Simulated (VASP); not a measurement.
# ZnGeP2: input slips in a phonon run and what they do, part 2 of 3

Some phonon runs on ZnGeP2 get a fault in the input on purpose. Which of them show, and how? The starting structure is a cell with measured lattice constants from the literature and the atomic positions of a computed structure of the Materials Project.

VASP 6.6.1.

### 2. Reference modes (continued)

Level of this step: LDA; plane waves and PAW (Ge_d, Zn, P) (VASP).

OUTCAR, selected parts (step 2):

```text
ion  position               nearest neighbor table
   1  0.500  0.500  0.000-   7 2.32   6 2.32   5 2.32   8 2.32
   2  0.250  0.750  0.500-   5 2.32   6 2.32   7 2.32   8 2.32
   3  0.000  0.000  0.000-   5 2.32   8 2.32   7 2.32   6 2.32
   4  0.750  0.250  0.500-   6 2.32   7 2.32   5 2.32   8 2.32
   5  0.624  0.125  0.999-   2 2.32   1 2.32   4 2.32   3 2.32
   6  0.375  0.376  0.501-   1 2.32   2 2.32   4 2.32   3 2.32
   7  0.875  0.874  0.499-   1 2.32   2 2.32   3 2.32   4 2.32
   8  0.126  0.625  0.001-   1 2.32   2 2.32   3 2.32   4 2.32

  LATTYP: Found a body centered tetragonal cell.
 ALAT       =     5.3755185644
 C/A-ratio  =     1.9764783075

 Subroutine GETGRP returns: Found  8 space group operations
 (whereof  4 operations were pure point group operations)

The static configuration has the point symmetry S_4 .
 The point group associated with its full space group is D_2d.

 Found     30 irreducible k-points:

   k-points           NKPTS =     30   k-points in BZ     NKDIM =     30   number of bands    NBANDS=     44

   dimension x,y,z NGX =    48 NGY =   48 NGZ =   48
   dimension x,y,z NGXF=    96 NGYF=   96 NGZF=   96

   ENCUT  =  450.0 eV  33.07 Ry    5.75 a.u.  11.30 11.30 11.30*2*pi/ulx,y,z

   NELECT =      72.0000    total number of electrons

 k-points in reciprocal lattice and weights: Automatic mesh
   0.00000000  0.00000000  0.00000000       0.005
   0.16666667 -0.00000000  0.00000000       0.037
   0.33333333  0.00000000 -0.00000000       0.037
   0.50000000  0.00000000 -0.00000000       0.019
   0.16666667  0.16666667  0.00000000       0.037
   0.33333333  0.16666667 -0.00000000       0.074
   0.50000000  0.16666667  0.00000000       0.074
  -0.33333333  0.16666667  0.00000000       0.074
  -0.16666667  0.16666667  0.00000000       0.019
[...]
-0.33333333 -0.33333333  0.33333333       0.009
   0.50000000  0.50000000  0.50000000       0.005

 average (electrostatic) potential at core
       1 -75.7288       2 -75.7333       3 -35.7476       4 -35.7626       5 -84.8707
       6 -84.8705       7 -84.8709       8 -84.8707

 E-fermi :   4.7731

 k-point     1 :       0.0000    0.0000    0.0000
  band No.  band energies     occupation
    ...
     32       1.8437      2.00000
     33       1.8509      2.00000
     34       4.5363      2.00000
     35       4.5586      2.00000
     36       4.6141      2.00000
     37       5.7965      0.00000
     38       6.0658      0.00000
     39       6.1037      0.00000
     40       7.6798      0.00000
     41       7.6989      0.00000
    ...

 k-point     2 :       0.1667   -0.0000    0.0000
  band No.  band energies     occupation
    ...
     32       1.8058      2.00000
     33       1.9489      2.00000
     34       3.3787      2.00000
     35       4.0822      2.00000
     36       4.4010      2.00000
     37       6.3387      0.00000
     38       6.6198      0.00000
     39       6.7153      0.00000
     40       7.5227      0.00000
     41       7.6373      0.00000
    ...

 k-point     3 :       0.3333    0.0000   -0.0000
  band No.  band energies     occupation
    ...
     32       1.6412      2.00000
     33       2.1185      2.00000
     34       2.6125      2.00000
     35       3.2299      2.00000
     36       3.9451      2.00000
     37       6.5569      0.00000
     38       7.0248      0.00000
     39       7.3677      0.00000
     40       7.7234      0.00000
     41       8.0844      0.00000
    ...

  Total       -0.0032046     -0.0030950     -0.0060769      0.1211880      0.0190124      0.0002888
  in kB       -0.0334478     -0.0323030     -0.0634263      1.2648738      0.1984379      0.0030143
  external PRESSURE =      -0.0430590 kB  Pullay stress =       0.0000000 kB

  energy-cutoff  :      450.00
  volume of cell :      153.51
      direct lattice vectors                 reciprocal lattice vectors
    -2.687759282  2.687759282  5.312297917     0.000000000  0.186028564  0.094121227
     2.687759282 -2.687759282  5.312297917     0.186028564  0.000000000  0.094121227
     2.687759282  2.687759282 -5.312297917     0.186028564  0.186028564  0.000000000

 POSITION                                       TOTAL-FORCE (eV/Angst)
 -----------------------------------------------------------------------------------
      0.00000      0.00000      5.31230        -0.029809      0.031700     -0.043756
      2.68776      0.00000      2.65615        -0.031195     -0.033056     -0.044513
      0.00000      0.00000      0.00000         0.024760     -0.023211     -0.030887
      0.00000      2.68776      2.65615         0.025934      0.024465     -0.031555
      1.34388      4.02744     -1.34307         0.013407      0.001284      0.183270
      1.34808      1.34388      1.32807        -0.003167     -0.001104     -0.017840
      1.33968      1.34388      6.64037        -0.001180      0.001024     -0.017824
      1.34388     -1.33968      3.98422         0.001250     -0.001101      0.003105
 -----------------------------------------------------------------------------------
    total drift:                                0.000025      0.000009     -0.000157

  FREE ENERGIE OF THE ION-ELECTRON SYSTEM (eV)
  ---------------------------------------------------
  free  energy   TOTEN  =       -39.9553692562 eV

  energy  without entropy=      -39.9553692562  energy(sigma->0) =      -39.95536926

 Eigenvectors and eigenvalues of the dynamical matrix
 ----------------------------------------------------

   1 f  =   11.791630 THz    74.088994 2PiTHz  393.326426 cm-1    48.766240 meV
             X         Y         Z           dx          dy          dz
      0.000000  0.000000  5.312298     0.000000   -0.000000   -0.293089
      2.687759  0.000000  2.656149     0.000000    0.000000   -0.293089
      0.000000  0.000000  0.000000     0.000000   -0.000000    0.068081
      0.000000  2.687759  2.656149     0.000000    0.000000    0.068081
      1.343880  4.027435 -1.328074     0.417186   -0.000000    0.175179
      1.348083  1.343880  1.328074    -0.000000   -0.417186    0.175179
      1.339676  1.343880  6.640372     0.000000    0.417186    0.175179
      1.343880 -1.339676  3.984223    -0.417186    0.000000    0.175179

   2 f  =   11.576400 THz    72.736668 2PiTHz  386.147150 cm-1    47.876123 meV
             X         Y         Z           dx          dy          dz
      0.000000  0.000000  5.312298     0.000000    0.000000   -0.232265
      2.687759  0.000000  2.656149     0.000000   -0.000000    0.232265
      0.000000  0.000000  0.000000     0.000000    0.000000    0.153012
      0.000000  2.687759  2.656149     0.000000   -0.000000   -0.153012
      1.343880  4.027435 -1.328074     0.000000   -0.459696    0.000000
      1.348083  1.343880  1.328074    -0.459696    0.000000   -0.000000
      1.339676  1.343880  6.640372     0.459696   -0.000000    0.000000
      1.343880 -1.339676  3.984223     0.000000    0.459696   -0.000000

   3 f  =   11.300042 THz    71.000259 2PiTHz  376.928834 cm-1    46.733198 meV
             X         Y         Z           dx          dy          dz
      0.000000  0.000000  5.312298     0.193212    0.310099    0.000000
      2.687759  0.000000  2.656149    -0.201434    0.304822   -0.000000
      0.000000  0.000000  0.000000    -0.009038    0.047901   -0.000000
      0.000000  2.687759  2.656149     0.007754    0.048125   -0.000000
      1.343880  4.027435 -1.328074     0.005852   -0.103198    0.005379
      1.348083  1.343880  1.328074     0.001380   -0.437663    0.402328
      1.339676  1.343880  6.640372     0.001380   -0.437663   -0.402328
      1.343880 -1.339676  3.984223     0.005852   -0.103198   -0.005379

   4 f  =   11.300042 THz    71.000259 2PiTHz  376.928834 cm-1    46.733198 meV
             X         Y         Z           dx          dy          dz
      0.000000  0.000000  5.312298    -0.310099    0.193212   -0.000000
      2.687759  0.000000  2.656149    -0.304822   -0.201434   -0.000000
      0.000000  0.000000  0.000000    -0.047901   -0.009038   -0.000000
      0.000000  2.687759  2.656149    -0.048125    0.007754   -0.000000
      1.343880  4.027435 -1.328074     0.437663    0.001380    0.402328
      1.348083  1.343880  1.328074     0.103198    0.005852   -0.005379
      1.339676  1.343880  6.640372     0.103198    0.005852    0.005379
      1.343880 -1.339676  3.984223     0.437663    0.001380   -0.402328

   5 f  =   11.005796 THz    69.151453 2PiTHz  367.113825 cm-1    45.516293 meV
             X         Y         Z           dx          dy          dz
      0.000000  0.000000  5.312298    -0.216682   -0.248826   -0.000000
      2.687759  0.000000  2.656149    -0.216603    0.248894    0.000000
      0.000000  0.000000  0.000000    -0.121056   -0.107035    0.000000
      0.000000  2.687759  2.656149    -0.121022    0.107073   -0.000000
      1.343880  4.027435 -1.328074    -0.077987   -0.000092   -0.125607
      1.348083  1.343880  1.328074     0.585803    0.000012   -0.000020
      1.339676  1.343880  6.640372     0.585803    0.000012    0.000020
      1.343880 -1.339676  3.984223    -0.077987   -0.000092    0.125607

   6 f  =   11.005796 THz    69.151453 2PiTHz  367.113825 cm-1    45.516293 meV
             X         Y         Z           dx          dy          dz
      0.000000  0.000000  5.312298    -0.248826    0.216682    0.000000
      2.687759  0.000000  2.656149     0.248894    0.216603   -0.000000
      0.000000  0.000000  0.000000    -0.107035    0.121056    0.000000
      0.000000  2.687759  2.656149     0.107073    0.121022   -0.000000
      1.343880  4.027435 -1.328074     0.000012   -0.585803    0.000020
      1.348083  1.343880  1.328074    -0.000092    0.077987   -0.125607
      1.339676  1.343880  6.640372    -0.000092    0.077987    0.125607
      1.343880 -1.339676  3.984223     0.000012   -0.585803   -0.000020

   7 f  =   10.867263 THz    68.281027 2PiTHz  362.492872 cm-1    44.943368 meV
             X         Y         Z           dx          dy          dz
      0.000000  0.000000  5.312298     0.000000   -0.000000   -0.000000
      2.687759  0.000000  2.656149     0.000000    0.000000   -0.000000
      0.000000  0.000000  0.000000     0.000000    0.000000    0.000000
      0.000000  2.687759  2.656149     0.000000   -0.000000    0.000000
      1.343880  4.027435 -1.328074     0.118117    0.000000    0.485848
      1.348083  1.343880  1.328074    -0.000000    0.118117   -0.485848
      1.339676  1.343880  6.640372    -0.000000   -0.118117   -0.485848
      1.343880 -1.339676  3.984223    -0.118117   -0.000000    0.485848

   8 f  =   10.477134 THz    65.829777 2PiTHz  349.479588 cm-1    43.329927 meV
             X         Y         Z           dx          dy          dz
      0.000000  0.000000  5.312298    -0.000000    0.000000    0.195477
      2.687759  0.000000  2.656149    -0.000000   -0.000000    0.195477
      0.000000  0.000000  0.000000    -0.000000    0.000000    0.312080
      0.000000  2.687759  2.656149    -0.000000   -0.000000    0.312080
      1.343880  4.027435 -1.328074     0.201262   -0.000000   -0.376419
      1.348083  1.343880  1.328074    -0.000000   -0.201262   -0.376419
      1.339676  1.343880  6.640372    -0.000000    0.201262   -0.376419
      1.343880 -1.339676  3.984223    -0.201262    0.000000   -0.376419

   9 f  =   10.208740 THz    64.143405 2PiTHz  340.526912 cm-1    42.219937 meV
             X         Y         Z           dx          dy          dz
      0.000000  0.000000  5.312298    -0.010923   -0.012739   -0.000000
      2.687759  0.000000  2.656149     0.012242   -0.011477   -0.000000
      0.000000  0.000000  0.000000    -0.216056   -0.245637    0.000000
      0.000000  2.687759  2.656149     0.241455   -0.220719    0.000000
      1.343880  4.027435 -1.328074    -0.022308   -0.052214    0.025606
      1.348083  1.343880  1.328074     0.002844    0.409592    0.470157
      1.339676  1.343880  6.640372     0.002844    0.409592   -0.470157
      1.343880 -1.339676  3.984223    -0.022308   -0.052214   -0.025606

  10 f  =   10.208740 THz    64.143405 2PiTHz  340.526912 cm-1    42.219937 meV
             X         Y         Z           dx          dy          dz
      0.000000  0.000000  5.312298    -0.012739    0.010923   -0.000000
      2.687759  0.000000  2.656149    -0.011477   -0.012242   -0.000000
      0.000000  0.000000  0.000000    -0.245637    0.216056   -0.000000
      0.000000  2.687759  2.656149    -0.220719   -0.241455   -0.000000
      1.343880  4.027435 -1.328074     0.409592   -0.002844   -0.470157
      1.348083  1.343880  1.328074    -0.052214    0.022308    0.025606
      1.339676  1.343880  6.640372    -0.052214    0.022308   -0.025606
      1.343880 -1.339676  3.984223     0.409592   -0.002844    0.470157

  11 f  =    9.824857 THz    61.731399 2PiTHz  327.721964 cm-1    40.632327 meV
             X         Y         Z           dx          dy          dz
      0.000000  0.000000  5.312298     0.000000    0.000000   -0.000000
      2.687759  0.000000  2.656149     0.000000    0.000000   -0.000000
      0.000000  0.000000  0.000000     0.000000    0.000000   -0.000000
      0.000000  2.687759  2.656149     0.000000    0.000000   -0.000000
    [... 144 further lines ...]
      1.348083  1.343880  1.328074    -0.000000   -0.001016    0.278315
      1.339676  1.343880  6.640372    -0.000000    0.001016    0.278315
      1.343880 -1.339676  3.984223    -0.001016   -0.000000    0.278315

 ELASTIC MODULI CONTR FROM IONIC RELAXATION (kBar)
 Direction    XX          YY          ZZ          XY          YZ          ZX
 --------------------------------------------------------------------------------
 XX         -39.1987      4.3034      1.2181      0.0000      0.0000      0.0000
 YY           4.3034    -39.1987      1.2181     -0.0000     -0.0000      0.0000
 ZZ           1.2181      1.2181     -0.0850      0.0000      0.0000     -0.0000
 XY           0.0000     -0.0000     -0.0000   -276.5099      0.0000      0.0000
 YZ          -0.0000     -0.0000      0.0000      0.0000   -278.7863      0.0000
 ZX           0.0000      0.0000     -0.0000      0.0000      0.0000   -278.7863
 --------------------------------------------------------------------------------

 total charge
# of ion       s       p       d       tot
------------------------------------------
    1        1.112   1.274  10.091  12.476
    2        1.112   1.274  10.091  12.476
    3        0.607   0.619   9.748  10.974
    4        0.607   0.619   9.748  10.974
    5        1.034   1.503   0.000   2.538
    6        1.034   1.503   0.000   2.538
    7        1.034   1.503   0.000   2.538
    8        1.034   1.503   0.000   2.538
--------------------------------------------------
tot          7.576   9.799  39.677  57.051

[... 3 further parts left out ...]
```

The last energy, forces, stress and levels in OUTCAR belong to the last displaced cell, not to the cell of POSCAR.

Reference: the zone-centre modes are at the top B2 (3) 393.3, B1 (3) 386.1, E (6) 376.9, E (5) 367.1 cm⁻¹, at the bottom E (2) 139.7, B1 (1) 124.3, B2 (1) 121.4, E (1) 95.4 cm⁻¹, with 7 more of the listed ones between.

### 3. Modes with one-sided displacements

A slip made on purpose: one-sided displacements. Against step 2 the input has NFREE = 1 (also changed: NELM).

Input file INCAR:

```
SYSTEM = ZnGeP2
PREC = Accurate
ENCUT = 450
EDIFF = 1E-08
NELM = 60
ISMEAR = 0
SIGMA = 0.03
LREAL = .FALSE.
ALGO = Normal
GGA = CA
NBANDS = 44
LORBIT = 11
LWAVE = .FALSE.
LCHARG = .FALSE.
KPAR = 8
IBRION = 6
NFREE = 1
POTIM = 0.015
NSW = 1
ISIF = 2
```

Input file POSCAR:

```
ZnGeP2
1.0
   -2.6877592822      2.6877592822      5.3122979170
    2.6877592822     -2.6877592822      5.3122979170
    2.6877592822      2.6877592822     -5.3122979170
Ge Zn P
2 2 4
Direct
    0.5000000000      0.5000000000      0.0000000000
    0.2500000000      0.7500000000      0.5000000000
    0.0000000000      0.0000000000      0.0000000000
    0.7500000000      0.2500000000      0.5000000000
    0.6242179803      0.1250000000      0.9992179803
    0.3750000000      0.3757820197      0.5007820197
    0.8750000000      0.8742179803      0.4992179803
    0.1257820197      0.6250000000      0.0007820197
```

Input file KPOINTS:

```
Automatic mesh
0
Gamma
6 6 6
0 0 0
```

PAW data sets: Ge_d, Zn and P (LDA family, release 64).

Command:

```console
$ mpirun -np 8 vasp_std
```

The log of the run:

```text
[banner, memory and clock lines left out]
running    8 mpi-ranks, on    1 nodes
[...]
[... a notice as in an earlier step ...]

 LDA part: xc-table for (Slater(with rela. corr.)+CA(PZ))
 , standard interpolation
 POSCAR, INCAR and KPOINTS ok, starting setup
[...]
entering main loop
       N       E                     dE             d eps       ncg     rms          rms(c)
[... 17 cycles as in an earlier step ...]
   1 F= -.39956744E+02 E0= -.39956744E+02  d E =-.253806E-15
[... from here on, the cycles between the ionic steps are left out ...]
   2 F= -.39955284E+02 E0= -.39955284E+02  d E =-.217220E-15
   3 F= -.39955254E+02 E0= -.39955254E+02  d E =-.133023E-15
   4 F= -.39955838E+02 E0= -.39955838E+02  d E =-.238143E-15
   5 F= -.39955804E+02 E0= -.39955804E+02  d E =-.319261E-16
   6 F= -.39955368E+02 E0= -.39955368E+02  d E =-.162564E-15
   7 F= -.39955374E+02 E0= -.39955374E+02  d E =-.466678E-14
   8 F= -.39955369E+02 E0= -.39955369E+02  d E =-.497120E-16
 Finite differences progress:
  Degree of freedom:   7/  7
  Displacement:        1/  1
  Total:               7/  7
```

It took 5.8 min on 8 MPI ranks of Intel Xeon 6975P-C (Granite Rapids), shared host; peak memory 6.7 GiB; 42 min of CPU time.

Parts of OUTCAR (step 3):

```text
  Total       -0.0027899     -0.0027111     -0.0057528     -0.1214019     -0.0190522      0.0003891
  in kB       -0.0291195     -0.0282961     -0.0600437     -1.2671064     -0.1988530      0.0040613
  external PRESSURE =      -0.0391531 kB  Pullay stress =       0.0000000 kB

 POSITION                                       TOTAL-FORCE (eV/Angst)
 -----------------------------------------------------------------------------------
      0.00000      0.00000      5.31230         0.031211     -0.033067      0.044527
      2.68776      0.00000      2.65615         0.029817      0.031736      0.043771
      0.00000      0.00000      0.00000        -0.025935      0.024452      0.031561
      0.00000      2.68776      2.65615        -0.024758     -0.023213      0.030889
      1.34388      4.02744     -1.31307        -0.013378      0.001274     -0.183308
      1.34808      1.34388      1.32807         0.001181      0.001042      0.017839
      1.33968      1.34388      6.64037         0.003151     -0.001126      0.017852
      1.34388     -1.33968      3.98422        -0.001289     -0.001097     -0.003131
 -----------------------------------------------------------------------------------
    total drift:                                0.000014      0.000041      0.000064

  FREE ENERGIE OF THE ION-ELECTRON SYSTEM (eV)
  ---------------------------------------------------
  free  energy   TOTEN  =       -39.9553692653 eV

  energy  without entropy=      -39.9553692653  energy(sigma->0) =      -39.95536927

[... 2 parts as in an earlier step ...]

[... 1 further part left out ...]
[key lines of the parts left out:]
E-fermi :   4.7731
```

The last energy, forces and stress in OUTCAR belong to the last displaced cell, not to that of POSCAR.

With one-sided displacements the modes are at the top B2 (3) 393.3, B1 (3) 385.7 cm⁻¹, at the bottom B2 (1) 121.4, E (1) 95.3 cm⁻¹, with 11 more of the listed ones between; the largest shift is -0.4 cm⁻¹, in B1 (3), from the reference.

(Continued in part 3 of 3.)

[Lines on the potential files, build, host, timing and source positions are cut from VASP's logs without a mark.]

[Logs are printed without paths, hosts, clocks, repeated set-up lines and the standing remarks that a program may print on its own settings, such as how far it seeks lower states.]

[Hosts, paths, dates, database ids (printed as entryN), source tags and the programs' standing remarks are cut or masked in the printed files.]
